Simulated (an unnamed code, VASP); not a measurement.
# ZrSi2 (Cmcm) in two plane-wave programs

Aim: how closely do two programs agree when they are given the same cell, functional and k mesh? The cell is taken from a series of runs on this material, whose earlier steps may have relaxed, scaled, displaced or heated it; both programs get it as it stands.

Program: the unnamed code. Level of theory: plane waves, with VASP 6.6.1 beside it; PBE. Results are calculated unless marked as measured.

### Step 1. Set-up

It takes space group Cmcm (No. 63, orthorhombic). The conventional cell has a = 3.683 Å, b = 14.871 Å, c = 3.673 Å, α = 90.00°, β = 90.00°, γ = 90.00°. Nearest to Zr lie 10 Si at 2.72 to 2.98 Å. Nearest to Si lie 2 Si at 2.39 Å and 6 Zr at 2.72 to 2.98 Å. Nearest to Si lie 4 Si at 2.60 Å and 4 Zr at 2.82 Å. Farther neighbours are not listed.

Structure file:

```cif
data_structure
_symmetry_space_group_name_H-M 'P 1'
_symmetry_Int_Tables_number 1
_cell_length_a 7.6603
_cell_length_b 7.6603
_cell_length_c 3.6733
_cell_angle_alpha 90.000
_cell_angle_beta 90.000
_cell_angle_gamma 152.176
_cell_volume 100.61
loop_
_atom_site_label
_atom_site_type_symbol
_atom_site_fract_x
_atom_site_fract_y
_atom_site_fract_z
_atom_site_occupancy
Zr1 Zr 0.89409 0.10591 0.25000 1
Zr2 Zr 0.10591 0.89409 0.75000 1
Si3 Si 0.44854 0.55146 0.75000 1
Si4 Si 0.55146 0.44854 0.25000 1
Si5 Si 0.25025 0.74975 0.25000 1
Si6 Si 0.74975 0.25025 0.75000 1
```

### Step 2. VASP: relaxation of cell and atoms, PBE

The relaxed volume is the usual yardstick between codes: in a stiff, nearly cubic crystal its relative difference is about their pressure difference at one cell divided by the bulk modulus.

Lines of VASP's logs that name or quote its potential files are left out.

INCAR

```
SYSTEM = ZrSi2
PREC = Accurate
ENCUT = 500
EDIFF = 1E-07
NELM = 120
ISMEAR = -1
SIGMA = 0.05
LREAL = .FALSE.
ALGO = Normal
GGA = PE
NBANDS = 26
LASPH = .TRUE.
LORBIT = 11
LWAVE = .FALSE.
LCHARG = .FALSE.
ISIF = 3
IBRION = 2
NSW = 80
EDIFFG = -0.005
GGA_COMPAT = .FALSE.
NELMIN = 4
KPAR = 2
```

POSCAR

```
ZrSi2
1.0
    1.8417420000     -7.4355680000      0.0000000000
    1.8417420000      7.4355680000      0.0000000000
    0.0000000000      0.0000000000      3.6732510000
Zr Si
2 4
Direct
    0.8940881853      0.1059118147      0.2500000000
    0.1059118147      0.8940881853      0.7500000000
    0.4485385649      0.5514614351      0.7500000000
    0.5514614351      0.4485385649      0.2500000000
    0.2502490059      0.7497509941      0.2500000000
    0.7497509941      0.2502490059      0.7500000000
```

KPOINTS

```
Automatic mesh
0
Gamma
11 11 11
0 0 0
```

PAW data sets: Zr_sv and Si (PBE family, release 64).

Launch:

```sh
$ mpirun -np 2 vasp_std
```

Numbers of over 12 decimals in the logs are rounded to 6 here.

Log:

```text
[banner, memory and clock lines left out]
running    2 mpi-ranks, on    1 nodes
 distrk:  each k-point on    1 cores,    2 groups
 distr:  one band on    1 cores,    1 groups

 POSCAR found type information on POSCAR ZrSi
 POSCAR found :  2 types and       6 ions
 LDA part: xc-table for (Slater+PW92), standard interpolation
 POSCAR, INCAR and KPOINTS ok, starting setup
 FFT: planning ... GRIDC
 FFT: planning ... GRID_SOFT
 FFT: planning ... GRID
 WAVECAR not read
 entering main loop
       N       E                     dE             d eps       ncg     rms          rms(c)
DAV:   1     0.265197924290E+03    0.26520E+03   -0.19325E+04 11232   0.140E+03
DAV:   2    -0.220925584801E+02   -0.28729E+03   -0.28240E+03 13090   0.350E+02
DAV:   3    -0.433544922198E+02   -0.21262E+02   -0.21027E+02 20554   0.730E+01
DAV:   4    -0.443311043017E+02   -0.97661E+00   -0.97455E+00 14982   0.153E+01
DAV:   5    -0.443771981538E+02   -0.46094E-01   -0.46081E-01 18012   0.260E+00    0.234E+01
DAV:   6    -0.427728204958E+02    0.16044E+01   -0.65202E+00 13902   0.123E+01    0.957E+00
DAV:   7    -0.427259595628E+02    0.46861E-01   -0.71627E-01 17918   0.393E+00    0.299E+00
DAV:   8    -0.427155211299E+02    0.10438E-01   -0.66252E-02 14218   0.144E+00    0.744E-01
DAV:   9    -0.427155395448E+02   -0.18415E-04   -0.64528E-03 15292   0.526E-01    0.246E-01
DAV:  10    -0.427155841035E+02   -0.44559E-04   -0.76879E-04 16802   0.171E-01    0.870E-02
DAV:  11    -0.427156175174E+02   -0.33414E-04   -0.13878E-04 14448   0.879E-02    0.194E-02
DAV:  12    -0.427156153673E+02    0.21500E-05   -0.71419E-06 15076   0.197E-02    0.687E-03
DAV:  13    -0.427156143820E+02    0.98537E-06   -0.15240E-06 15536   0.802E-03    0.128E-03
DAV:  14    -0.427156144648E+02   -0.82843E-07   -0.16626E-07  9374   0.301E-03
   1 F= -.42715614E+02 E0= -.42710184E+02  d E =-.427156E+02
[...]
2 F= -.42718965E+02 E0= -.42713546E+02  d E =-.335066E-02
[...]
3 F= -.42719128E+02 E0= -.42713709E+02  d E =-.351329E-02
[...]
4 F= -.42721753E+02 E0= -.42716412E+02  d E =-.262526E-02
[...]
5 F= -.42722247E+02 E0= -.42716934E+02  d E =-.311912E-02
[...]
6 F= -.42722348E+02 E0= -.42717026E+02  d E =-.100787E-03
[...]
7 F= -.42722349E+02 E0= -.42717026E+02  d E =-.101809E-03
 curvature:  -0.69 expect dE=-0.138E-04 dE for cont linesearch -0.717E-08
 trial: gam= 0.11577 g(F)=  0.119E-04 g(S)=  0.823E-05 ort = 0.141E-05 (trialstep = 0.112E+01)
 search vector abs. value=  0.230E-04
 bond charge predicted
       N       E                     dE             d eps       ncg     rms          rms(c)
DAV:   1    -0.427223872417E+02   -0.38548E-04   -0.45417E-03 11288   0.511E-01    0.642E-02
DAV:   2    -0.427223627849E+02    0.24457E-04   -0.21863E-04 13218   0.107E-01    0.226E-02
DAV:   3    -0.427223554045E+02    0.73804E-05   -0.36285E-05 17674   0.366E-02    0.833E-03
DAV:   4    -0.427223563799E+02   -0.97539E-06   -0.39832E-06 16512   0.966E-03    0.363E-03
DAV:   5    -0.427223572939E+02   -0.91400E-06   -0.94223E-07 19282   0.431E-03    0.259E-03
DAV:   6    -0.427223580695E+02   -0.77562E-06   -0.17991E-07  9892   0.241E-03    0.146E-03
DAV:   7    -0.427223585922E+02   -0.52271E-06   -0.16219E-07  8558   0.191E-03    0.149E-04
DAV:   8    -0.427223585952E+02   -0.30109E-08   -0.34666E-08  6270   0.945E-04
   8 F= -.42722359E+02 E0= -.42717035E+02  d E =-.991314E-05
 trial-energy change:   -0.000010  1 .order   -0.000009   -0.000023    0.000004
 step:   0.9656(harm=  0.9475)  dis= 0.00051  next Energy=   -42.722359 (dE=-0.102E-04)
 reached required accuracy - stopping structural energy minimisation
```

From OUTCAR (step 2):

```text
ion  position               nearest neighbor table
   1  0.894  0.106  0.250-   3 2.72   3 2.72   3 2.72   3 2.72   5 2.82   5 2.82   6 2.82   6 2.82
                             4 2.98   4 2.98   2 3.65   2 3.65
   2  0.106  0.894  0.750-   4 2.72   4 2.72   4 2.72   4 2.72   6 2.82   6 2.82   5 2.82   5 2.82
                             3 2.98   3 2.98   1 3.65   1 3.65
   3  0.449  0.551  0.750-   4 2.39   4 2.39   1 2.72   1 2.72   1 2.72   1 2.72   2 2.98   2 2.98

  LATTYP: Found a base centered orthorhombic cell.
 ALAT       =     3.6834840000
 B/A-ratio  =     4.0372473452
 C/A-ratio  =     0.9972219236

 Subroutine GETGRP returns: Found  8 space group operations
 (whereof  4 operations were pure point group operations)

The static configuration has the point symmetry C_2h.
 The point group associated with its full space group is D_2h.

 Found    216 irreducible k-points:

   k-points           NKPTS =    216   k-points in BZ     NKDIM =    216   number of bands    NBANDS=     26

   dimension x,y,z NGX =    56 NGY =   56 NGZ =   28
   dimension x,y,z NGXF=   112 NGYF=  112 NGZF=   56

   ENCUT  =  500.0 eV  36.75 Ry    6.06 a.u.  13.97 13.97  6.70*2*pi/ulx,y,z

   NELECT =      40.0000    total number of electrons

 k-points in reciprocal lattice and weights: Automatic mesh
   0.00000000  0.00000000  0.00000000       0.001
   0.09090909 -0.00000000  0.00000000       0.003
   0.18181818 -0.00000000  0.00000000       0.003
   0.27272727 -0.00000000  0.00000000       0.003
   0.36363636 -0.00000000  0.00000000       0.003
   0.45454545 -0.00000000  0.00000000       0.003
   0.09090909  0.09090909  0.00000000       0.002
   0.18181818  0.09090909  0.00000000       0.003
   0.27272727  0.09090909  0.00000000       0.003
[...]
0.45454545  0.45454545  0.45454545       0.003
  -0.45454545  0.45454545  0.45454545       0.003

 average (electrostatic) potential at core
       1 -73.6710       2 -73.6710       3 -79.6409       4 -79.6409       5 -79.6960
       6 -79.6960

 E-fermi :   9.9750

 k-point     1 :       0.0000    0.0000    0.0000
  band No.  band energies     occupation
    ...
     16       7.5298      2.00000
     17       7.5929      2.00000
     18       7.6203      2.00000
     19       7.6802      2.00000
     20       9.8969      1.65372
     21      11.1008      0.00000
     22      11.3656      0.00000
     23      11.3805      0.00000
     24      11.5725      0.00000
     25      12.0849      0.00000
    ...

 k-point     2 :       0.0909   -0.0000    0.0000
  band No.  band energies     occupation
    ...
     15       7.1290      2.00000
     16       7.2856      2.00000
     17       7.6146      2.00000
     18       7.8208      2.00000
     19       8.0045      2.00000
     20      10.1594      0.04885
     21      10.9532      0.00000
     22      11.1337      0.00000
     23      11.4535      0.00000
     24      11.6026      0.00000
    ...

 k-point     3 :       0.1818   -0.0000    0.0000
  band No.  band energies     occupation
    ...
     15       7.1200      2.00000
     16       7.3947      2.00000
     17       7.5595      2.00000
     18       8.0706      2.00000
     19       8.2839      2.00000
     20      10.1701      0.03966
     21      10.4658      0.00011
     22      11.0677      0.00000
     23      11.1925      0.00000
     24      11.5725      0.00000
    ...

  Total        0.0174260      0.0195744      0.0122340      0.0000000     -0.0000000      0.0000000
  in kB        0.2768983      0.3110363      0.1943976      0.0000000     -0.0000000      0.0000000
  external PRESSURE =       0.2607774 kB  Pullay stress =       0.0000000 kB

  energy-cutoff  :      500.00
  volume of cell :      100.83
      direct lattice vectors                 reciprocal lattice vectors
     1.852694204 -7.400234045 -0.000000000     0.269877241 -0.067565431 -0.000000000
     1.852694204  7.400234045  0.000000000     0.269877241  0.067565431  0.000000000
     0.000000000 -0.000000000  3.677130790     0.000000000 -0.000000000  0.271951164

 POSITION                                       TOTAL-FORCE (eV/Angst)
 -----------------------------------------------------------------------------------
      1.85269     -5.84005      0.91928         0.000000     -0.000895     -0.000000
      1.85269      5.84005      2.75785         0.000000      0.000895      0.000000
      1.85269      0.78533      2.75785         0.000000     -0.000107     -0.000000
      1.85269     -0.78533      0.91928         0.000000      0.000107      0.000000
      1.85269      3.69663      0.91928         0.000000     -0.002508     -0.000000
      1.85269     -3.69663      2.75785         0.000000      0.002508      0.000000
 -----------------------------------------------------------------------------------
    total drift:                                0.000000     -0.000000      0.000000

  FREE ENERGIE OF THE ION-ELECTRON SYSTEM (eV)
  ---------------------------------------------------
  free  energy   TOTEN  =       -42.7223585952 eV

  energy  without entropy=      -42.7117111879  energy(sigma->0) =      -42.71703489

 reached required accuracy - stopping structural energy minimisation

 total charge
# of ion       s       p       d       tot
------------------------------------------
    1        2.150   5.984   1.782   9.917
    2        2.150   5.984   1.782   9.917
    3        0.773   0.918   0.000   1.691
    4        0.773   0.918   0.000   1.691
    5        0.756   0.854   0.000   1.610
    6        0.756   0.854   0.000   1.610
--------------------------------------------------
tot          7.358  15.512   3.565  26.434

[... 3 further parts left out ...]
```

The run keeps the 8 symmetry operations of its start, so it cannot find a distortion of lower symmetry.

### Step 3. The unnamed code: relaxation of cell and atoms, PBE

The unnamed code runs on its default PAW (the set named soft_2) files.

The same cell, functional, mesh and smearing now go to the unnamed code.

input.yaml

```yaml
crystal:
  lattice:
    - [1.8417421, -7.4355685, 0.0]
    - [1.8417421, 7.4355685, 0.0]
    - [0.0, 0.0, 3.6732512]
  atoms:
    - { symbol: Zr, position: [0.89408813, 0.10591187, 0.25] }
    - { symbol: Zr, position: [0.10591187, 0.89408813, 0.75] }
    - { symbol: Si, position: [0.44853858, 0.55146142, 0.75] }
    - { symbol: Si, position: [0.55146142, 0.44853858, 0.25] }
    - { symbol: Si, position: [0.25024902, 0.74975098, 0.25] }
    - { symbol: Si, position: [0.74975098, 0.25024902, 0.75] }
basis:
  ecutwfc: 420
  xc_grid: 2
hamiltonian:
  xc: pbe
kpoints:
  mp_grid: { grid: [11, 11, 11] }
scf:
  occupations: { method: fermi_dirac, width: 0.05 }
  max_iter: 150
output:
  forces: true
  stress: true
relax:
  f_tol: 0.01
  max_steps: 60
  cell: {}
checkpoint:
  write: "../pbe.run"
  compress: false
  write_wavefunctions: false
  write_every: 100000
```

Launch:

```sh
$ dft run input.yaml --threads 1 --pin off --max-ram 2355MiB --backend cpu --events-out ev --progress --plain --runs-dir out
```

Log:

```text
basis.fft_grid_basis auto: the FFT boxes are laid along the combinations [[1, 1, 0], [0, 1, 0], [0, 0, 1]] of the cell's own vectors, 3.683, 7.660 and 3.673 Å long. The dense box has 25×54×25 points. Along the cell's own vectors, as sized, it would have 54×54×25, 2.16 times as many. Of the 8 symmetry operations that the crystal satisfies within crystal.symmetry.tolerance (time reversal apart; of a slab, those that ke [...]
Engine: dft, x86_64-unknown-linux-gnu
Pseudopotentials: kind: paw
Pseudopotential: Zr, paw, valence charge 12, recommended cutoff 420 eV (normal), Zr.paw
Pseudopotential: Si, paw, valence charge 4, recommended cutoff 420 eV (normal), Si.paw
Functional definition: PBE
  parameter kappa = 0.804
  parameter beta = 0.066725
  exchange = pbe_x(kappa = kappa, mu = beta*pi^2/3)
  correlation = pbe_c(beta = beta)
Crystal: 6 atoms, lattice volume = 100.606 Å³
Basis set: ecut = 420 eV, 1975 PW (Γ), FFT grids on a1+a2, a2, a3, exchange–correlation on 50×108×50 points (8 copies of the dense FFT grid, shifted against one another)
Bands: 26, of which v1, the nominal top of the filled ones, is band 20 counted from 1 (19 counted from 0)
Symmetry: 8 space group operations
Space group: Cmcm (ITA 63), of the structure as read, at distance tolerance 4.7e-5 Å
k-points: 216 of 1331
Non-local potential: Zr, projectors of the file, l = 0: 3, l = 1: 2, l = 2: 2, l = 3: 2
Non-local potential: Si, projectors of the file, l = 0: 2, l = 1: 2, l = 2: 2
PAW form: soft (Blöchl's): semilocal exchange-correlation on the pseudo side does not see the compensation charge
PAW one-centre angular grid: Zr, 590 points (default); XC on 64 Gauss nodes
PAW one-centre angular grid: Si, 110 points (default); XC on 64 Gauss nodes
Initial density: superposition of atomic densities (neutral atoms: chi_scale 0, normalization atom), corrected by the library's trained network
Initial wavefunctions: pseudopotential atomic-orbital guess
Functional: x = pbe(κ = 0.804, μ = 0.219515), c = pbe(β = 0.066725)
SCF iter   1: F=—  HF=-10914.899277 eV  |F-HF|=—  |Δ(HF+E_count)|=         —  Δρ=2.84e-3  dr2=9.08e-3  ethr=1.77e-3  ⟨swp⟩=6.3  Hψ=28940  notcnv=0
preconditioner: auto → Kerker (q_TF=auto, 2.340 Å⁻¹)  [metal: Δε(μ)=0.022 eV  Ē_g=6.611 eV  σ=0.050 eV  W_gap=0.11  n_scr=18 (ndim 8)  ℏωp=18.1 eV  f_vac=0.000  D(μ)=1.29/eV (n_scr^D=2)]
SCF iter   2: F=—  HF=-10914.899352 eV  |F-HF|=—  |Δ(HF+E_count)|=   7.53e-5  Δρ=1.49e-3  dr2=2.11e-3  ethr=2.27e-5  ⟨swp⟩=1.9  Hψ=9290  notcnv=0
SCF iter   3: F=—  HF=-10914.899810 eV  |F-HF|=—  |Δ(HF+E_count)|=   4.58e-4  Δρ=3.22e-4  dr2=1.19e-4  ethr=5.29e-6  ⟨swp⟩=2.5  Hψ=8145  notcnv=0
SCF iter   4: F=—  HF=-10914.899815 eV  |F-HF|=—  |Δ(HF+E_count)|=   4.83e-6  Δρ=5.02e-5  dr2=6.07e-6  ethr=2.96e-7  ⟨swp⟩=2.5  Hψ=8954  notcnv=0
SCF iter   5: F=—  HF=-10914.899802 eV  |F-HF|=—  |Δ(HF+E_count)|=   1.22e-5  Δρ=1.68e-5  dr2=3.75e-7  ethr=1.52e-8  ⟨swp⟩=2.2  Hψ=7778  notcnv=0
SCF iter   6: F=-10914.899802 eV  HF=-10914.899802 eV  |F-HF|=4.19e-9  |Δ(HF+E_count)|=   1.14e-8  Δρ=2.54e-6  dr2=1.11e-8  ethr=2.50e-10  ⟨swp⟩=4.0  Hψ=18114  notcnv=0
SCF 1 converged in 6 iterations: F = -10914.899802 eV  dr2 = 1.11e-8
  greatest PAW one-centre occupation: 0.996 electrons in one spin orbital (limit 2), on the Zr atom at site 1 (counted from 0), in its partial waves of l = 0
relax step   1: F+E_penalty+E_count = -10914.89980237 eV  Δ(F+E_penalty+E_count) = +0.000e0 eV  max|allowed force component| = 2.164e-1 eV/Å  Δτ_max = 0.0000 Å  P = +0.583 GPa  Ω = 100.606 Å³  (6 SCF iters, dr2 threshold 1.00e-7 eV, accepted)
[...]
relax step   2: F+E_penalty+E_count = -10914.90325141 eV  Δ(F+E_penalty+E_count) = -3.449e-3 eV  max|allowed force component| = 1.261e-1 eV/Å  Δτ_max = 0.0174 Å  P = +0.144 GPa  Ω = 100.715 Å³  energy of the carried Pulay correction = -1.924e-5 eV  (5 SCF iters, dr2 threshold 6.00e-7 eV, accepted)
[...]
relax step   3: F+E_penalty+E_count = -10914.90679827 eV  Δ(F+E_penalty+E_count) = -3.547e-3 eV  max|allowed force component| = 2.039e-2 eV/Å  Δτ_max = 0.0107 Å  P = -0.184 GPa  Ω = 100.947 Å³  energy of the carried Pulay correction = -6.023e-5 eV  (5 SCF iters, dr2 threshold 6.00e-7 eV, accepted)
[...]
relax step   4: F+E_penalty+E_count = -10914.90698864 eV  Δ(F+E_penalty+E_count) = -1.904e-4 eV  max|allowed force component| = 4.801e-3 eV/Å  Δτ_max = 0.0013 Å  P = -0.037 GPa  Ω = 100.848 Å³  energy of the carried Pulay correction = -4.276e-5 eV  (4 SCF iters, dr2 threshold 3.05e-7 eV, accepted)
[...]
relax step   5: F+E_penalty+E_count = -10914.90700291 eV  Δ(F+E_penalty+E_count) = -1.427e-5 eV  max|allowed force component| = 3.972e-4 eV/Å  Δτ_max = 0.0004 Å  P = +0.013 GPa  Ω = 100.804 Å³  energy of the carried Pulay correction = -3.505e-5 eV  (4 SCF iters, dr2 threshold 8.05e-9 eV, accepted)
[...]
relax step   6: F+E_penalty+E_count = -10914.90704427 eV  Δ(F+E_penalty+E_count) = -4.136e-5 eV  max|allowed force component| = 3.801e-4 eV/Å  Δτ_max = 0.0000 Å  P = +0.014 GPa  Ω = 100.804 Å³  stress off target by 2.19e-2 GPa  SCF on the basis re-selected at this cell (its energy is not comparable with the rows above)  (5 SCF iters)
basis re-selected at this cell: Δ(F+E_penalty+E_count) = -4.136e-5 eV, ΔP = +0.001 GPa vs the last step (what re-selecting the basis moved, of the pressure what is left beyond the Pulay correction that the steps carried, after the strain that the cell walked since its last selection, with what the two solves' SCF thresholds leave and, on support functions, any second-order correction that the steps lacked; it is no m [...]
SCF converged after 5 iterations
Free energy (F): -10914.907044 eV
Harris-Foulkes:  -10914.907044 eV  (|F-HF|=1.82e-12)
Internal energy: -10914.896390 eV  (E = F + TS)
E sigma→0 (E₀):  -10914.901717 eV
Entropy (-TS):   -0.010654 eV (-1.776 meV/atom)
Fermi energy:    12.598635 eV
--- Per-component energies (eV) ---
  E_band       = -126.843162
  E_kinetic    = 835.563804
  E_local      = -1530.339389  (includes V_loc(G=0)·N_el)
  E_nonlocal   = 261.319339
  E_hartree    = 526.580143
  E_xc         = -549.686239
  E_vxc        = -576.576642  (∫ρ·V_xc dr)
  E_paw        = -7958.553081  (= ΣΔE_a)
  E_vpaw       = -169.970636  (= ΣTr[D̂ρ^β])
  E_aug_tail   = 0.000074  (compensation charges beyond the density's cutoff)
  E_ewald      = -2499.781041
  E_smearing   = -0.010654  (= −TS)
  E_closure    = 0.000000  (closes the sum)
  Σ components = -10914.907044   (vs F -10914.907044, Δ=0.00e0)
--- Forces (eV/Å), atoms counted from 1 ---
  atom   1  Zr    -0.00000000     0.00020448     0.00000000
  atom   2  Zr     0.00000000    -0.00020448    -0.00000000
  atom   3  Si     0.00000000     0.00038008    -0.00000000
  atom   4  Si    -0.00000000    -0.00038008     0.00000000
  atom   5  Si     0.00000000     0.00017586    -0.00000000
  atom   6  Si    -0.00000000    -0.00017586     0.00000000
  max |Σ_I F_I| component: 5.20e-18 eV/Å
--- Stress (GPa, compression-positive) ---
        0.019894      -0.000000       0.000000
       -0.000000       0.021860       0.000000
        0.000000       0.000000      -0.000686
  P = ⅓ Tr σ = 0.0137 GPa (0.137 kbar)
--- Relaxed structure (5 steps of the walk, 5 accepted, 1 SCFs on fresh bases) ---
  F+E_penalty+E_count = -10914.90704427 eV   max|allowed force component| = 3.801e-4 eV/Å   (the final SCF, on the basis selected at the relaxed cell)
  cell:  # Å, volume = 100.8041 Å³
    - [1.852625, -7.398089, 0]
    - [1.852625, 7.398089, 0]
    - [0, 0, 3.677402]
  atoms:
    - { symbol: Zr, position: [0.894610, 0.105390, 0.25] }
    - { symbol: Zr, position: [0.105390, 0.894610, 0.75] }
    - { symbol: Si, position: [0.446863, 0.553137, 0.75] }
    - { symbol: Si, position: [0.553137, 0.446863, 0.25] }
    - { symbol: Si, position: [0.250253, 0.749747, 0.25] }
    - { symbol: Si, position: [0.749747, 0.250253, 0.75] }
```

Wall time 1.9 min (1 thread of AMD EPYC 7R43 (Zen 3), shared host); peak memory 0.72 GiB.

### Step 4. Side by side

Known differences besides the potentials themselves: the cutoff is 420 eV in the unnamed code and 500 eV in VASP; the unnamed code adds a Pulay correction to the stress that steers its cell, VASP none. Total energies have different zeros and are not compared.

Compared:

```tsv
quantity	unnamed code	VASP	difference
volume (Å³)	100.80	100.83	-0.03 %
edge a after relaxation, in the typed setting (Å)	7.627	7.629	-0.03 %
edge c after relaxation, in the typed setting (Å)	3.677	3.677	+0.01 %
```

### Step 5. What came out

```json
{"difference in edge a after relaxation, in the typed setting (relaxation of cell and atoms, PBE)": "-0.028 %"}
```

What this shows: The difference in edge a after relaxation, in the typed setting is -0.028 % (relaxation of cell and atoms, PBE), within the 1.2 % picked in this series as the mark of a large difference, as far as the stopping tolerances let one tell. How closely two codes agree says nothing of how well the functional describes the real material.

[Lines on the potential files, build, host, timing and source positions are cut from VASP's logs without a mark.]

[Logs are printed without paths, hosts, clocks, repeated set-up lines and the standing remarks that a program may print on its own settings, such as how far it seeks lower states.]

[Hosts, paths, dates, database ids (printed as entryN), source tags and the programs' standing remarks are cut or masked in the printed files.]

[VASP runs that did not converge can be left out without a line of their own.]
